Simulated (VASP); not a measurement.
A run of VASP 6.6.1:

Contents of INCAR:

```
PREC = Accurate
ENCUT = 520
EDIFF = 1E-7
ISMEAR = 0
SIGMA = 0.15
LREAL = F
LASPH = T
NELM = 60
ALGO = Fast
ISIF = 2
LWAVE = F
LCHARG = T
GGA = PE
LELF = T
LVHAR = T
NBANDS = 14
```

File KPOINTS:

```
regular mesh
0
Gamma
  22 22 22
```

POSCAR

```
Rh
1.0
    0.0000000000      1.7518270154      2.0443821270
    1.7518270154      0.0000000000      2.0443821270
    1.7518270154      1.7518270154      0.0000000000
Rh
1
Direct
    0.0000000000      0.0000000000      0.0000000000
```

Potentials or basis: VASP PAW PBE potentials, release 64 (Rh_pv).

Command:

```sh
$ cat potpaw_PBE.64/Rh_pv/POTCAR > POTCAR
$ mpirun -np 1 vasp_std > vasp.out
```

Hardware: 1 thread of Intel(R) Xeon(R) 6975P-C (Granite Rapids) (shared host).

Task: How long does it take, and how much memory?

Result: It took 51 s on 1 thread of Intel(R) Xeon(R) 6975P-C (Granite Rapids), on a shared host, peak memory 0.24 GiB. Counts: scf iterations 13, k points 834.
